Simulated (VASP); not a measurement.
# HgF2 (Fm-3m) in VASP: notebook, part 2 of 2

VASP 6.6.1. Earlier steps stand in the parts before.

## Step 4: Single point, PBE+D3(BJ)

This run uses another cell than the first one, of 14.30 Å³/atom, 0.973 times its volume.

The input, INCAR:

```
ALGO = Normal
EDIFF = 1E-6
ENCUT = 520
GGA = PE
ISIF = 2
ISMEAR = 0
IVDW = 12
LASPH = T
LCHARG = T
LELF = T
LREAL = F
LVHAR = T
LWAVE = F
NBANDS = 20
NELM = 100
PREC = Accurate
SIGMA = 0.1
```

The input, KPOINTS:

```
k-points
0
Gamma
  6 6 6
```

The input, POSCAR:

```
HgF2
1.0
    0.0000000000      2.7781808400      2.7781808400
    2.7781808400      0.0000000000      2.7781808400
    2.7781808400      2.7781808400      0.0000000000
Hg F
1 2
Direct
    0.0000000000      0.0000000000      0.0000000000
    0.7500000000      0.7500000000      0.7500000000
    0.2500000000      0.2500000000      0.2500000000
```

Potentials or basis: VASP PAW PBE potentials, release 64 (Hg, F).

Started as:

```console
> cat potpaw_PBE.64/Hg/POTCAR potpaw_PBE.64/F/POTCAR > POTCAR
> mpirun -np 1 vasp_std > vasp.out
```

OUTCAR:

```text
EDIFF = 1E-6
   ENCUT = 520
   GGA = PE
   ISIF = 2
   ISMEAR = 0
   IVDW = 12
   LASPH = T
   LREAL = F
   NELM = 100
   PREC = Accurate
 IVDW          = 12

 ion  position               nearest neighbor table
   1  0.000  0.000  0.000-   2 2.41   3 2.41   2 2.41   2 2.41   3 2.41   2 2.41   3 2.41   3 2.41

   2  0.750  0.750  0.750-   1 2.41   1 2.41   1 2.41   1 2.41
   3  0.250  0.250  0.250-   1 2.41   1 2.41   1 2.41   1 2.41

  LATTYP: Found a face centered cubic cell.
 ALAT       =     5.5563616800

  Lattice vectors:

 A1 = (   0.0000000000,   2.7781808400,   2.7781808400)
 A2 = (   2.7781808400,   0.0000000000,   2.7781808400)
 A3 = (   2.7781808400,   2.7781808400,   0.0000000000)

Analysis of symmetry for initial positions (statically):
=====================================================================
 Subroutine PRICEL returns:
 Original cell was already a primitive cell.
[... 158 lines left out ...]
  ext. energy  EPLUGINS =         0.00000000
  ---------------------------------------------------
  free energy    TOTEN  =        -7.93672696 eV

  energy without entropy =       -7.93672696  energy(sigma->0) =       -7.93672696

 E-fermi :  -0.5727     XC(G=0): -10.1700

 val. band max:       -1.0395756629   @ k =   0.0000   0.0000   0.0000
 cond. band min:      -0.1347698290   @ k =   0.0000   0.0000   0.0000
 fundamental gap:      0.9048058339
 Fermi energy:        -0.5726840937

 k-point     1 :       0.0000    0.0000    0.0000
  band No.  band energies     occupation
      1     -22.0745      2.00000
      2     -21.1748      2.00000
      3      -6.1281      2.00000
      4      -6.1281      2.00000
      5      -6.1281      2.00000
      6      -4.3014      2.00000
[... 357 lines left out ...]
     19      18.3704      0.00000
     20      18.7894      0.00000

------------------------ aborting loop because EDIFF is reached ----------------------------------------

 Edisp (eV)   -0.49514

 E8    (eV) :    -0.1914

  FORCE on cell =-STRESS in cart. coord.  units (eV):
  Direction    XX          YY          ZZ          XY          YZ          ZX
  --------------------------------------------------------------------------------------
  -------------------------------------------------------------------------------------
  Total       0.82868     0.82868     0.82868    -0.00000     0.00000     0.00000
  in kB      30.95901    30.95901    30.95901    -0.00000     0.00000     0.00000
  external pressure =       30.96 kB  Pullay stress =        0.00 kB

 VOLUME and BASIS-vectors are now :
 -----------------------------------------------------------------------------
  energy-cutoff  :      520.00
  volume of cell :       42.89
      direct lattice vectors                 reciprocal lattice vectors
     0.000000000  2.778180840  2.778180840    -0.179973885  0.179973885  0.179973885
     2.778180840  0.000000000  2.778180840     0.179973885 -0.179973885  0.179973885
     2.778180840  2.778180840  0.000000000     0.179973885  0.179973885 -0.179973885

 POSITION                                       TOTAL-FORCE (eV/Angst)
 -----------------------------------------------------------------------------------
      0.00000      0.00000      0.00000         0.000000      0.000000      0.000000
      4.16727      4.16727      4.16727         0.000000      0.000000     -0.000000
      1.38909      1.38909      1.38909        -0.000000     -0.000000      0.000000
 -----------------------------------------------------------------------------------
    total drift:                                0.000000     -0.000000      0.000000

  FREE ENERGIE OF THE ION-ELECTRON SYSTEM (eV)
  ---------------------------------------------------
  free  energy   TOTEN  =        -8.4318672656 eV

  energy  without entropy=       -8.4318672656  energy(sigma->0) =       -8.43186727
```

OSZICAR:

```text
N       E                     dE             d eps       ncg     rms          rms(c)
DAV:   1     0.200861565329E+03    0.20086E+03   -0.15048E+04   640   0.128E+03
DAV:   2    -0.101882073205E+01   -0.20188E+03   -0.19308E+03   704   0.336E+02
DAV:   3    -0.967005737624E+01   -0.86512E+01   -0.86165E+01   744   0.742E+01
DAV:   4    -0.970939350028E+01   -0.39336E-01   -0.39334E-01   692   0.526E+00
DAV:   5    -0.970954000412E+01   -0.14650E-03   -0.14650E-03   732   0.292E-01    0.109E+01
DAV:   6    -0.796221850423E+01    0.17473E+01   -0.44641E+00   784   0.303E+01    0.859E+00
DAV:   7    -0.795895568393E+01    0.32628E-02   -0.57429E-01   648   0.735E+00    0.501E+00
DAV:   8    -0.794091869984E+01    0.18037E-01   -0.10627E-01   668   0.314E+00    0.596E-01
DAV:   9    -0.793634383000E+01    0.45749E-02   -0.14461E-02   780   0.149E+00    0.112E-01
DAV:  10    -0.793667395057E+01   -0.33012E-03   -0.34227E-03   676   0.673E-01    0.932E-02
DAV:  11    -0.793668199491E+01   -0.80443E-05   -0.56258E-05   740   0.118E-01    0.463E-02
DAV:  12    -0.793672689941E+01   -0.44905E-04   -0.63777E-05   664   0.799E-02    0.820E-03
DAV:  13    -0.793672695809E+01   -0.58674E-07   -0.76321E-06   716   0.515E-02
   1 F= -.84318673E+01 E0= -.84318673E+01  d E =-.149600E-11
```

stdout:

```text
POSCAR found type information on POSCAR HgF
 POSCAR found :  2 types and       3 ions
 scaLAPACK will be used
 LDA part: xc-table for (Slater+PW92), standard interpolation
 POSCAR, INCAR and KPOINTS ok, starting setup
 FFT: planning ... GRIDC
 FFT: planning ... GRID_SOFT
 FFT: planning ... GRID
 WAVECAR not read
 entering main loop
```

Wall time 18 s (1 thread of Intel Xeon Platinum 8259CL at 2.50GHz (Skylake/Cascade Lake), shared host); peak memory 0.18 GiB.

Results:

| Quantity | Value |
| --- | --- |
| Free energy | -8.4319 eV |
| Pressure | 3.1 GPa |
| Band gap on the k mesh | 0.90 eV, direct |
| Dispersion energy per atom | -0.165 eV |

Caveat: spin-orbit coupling is left out, which moves the levels of the heavy elements. PBE gaps usually lie below the measured ones, often by a third to a half.

## Step 5: Summary

| task | cell | k mesh | cutoff (eV) | smearing | gap on the mesh (eV) | pressure (GPa) |
| --- | --- | --- | --- | --- | --- | --- |
| single point | Fm-3m, 14.69 Å³/atom | 8 × 8 × 8 | 520 | gaussian 0.02 eV | 0.90 | 0.4 |
| relaxation of cell and atoms | relaxed | 8 × 8 × 8 | 600 | gaussian 0.02 eV | 0.91 | 0.0 |
| single point | Fm-3m, 14.3 Å³/atom | 6 × 6 × 6 | 520 | gaussian 0.1 eV | 0.90 | 3.1 |

Alike in all rows: level PBE+D3(BJ); potentials or basis VASP PAW PBE potentials, release 64 (Hg, F); no spin polarisation.

Caveats: spin-orbit coupling is left out, which moves the levels of the heavy elements.

Total energies depend on the potentials used, so only differences within one code and one set of settings carry meaning.
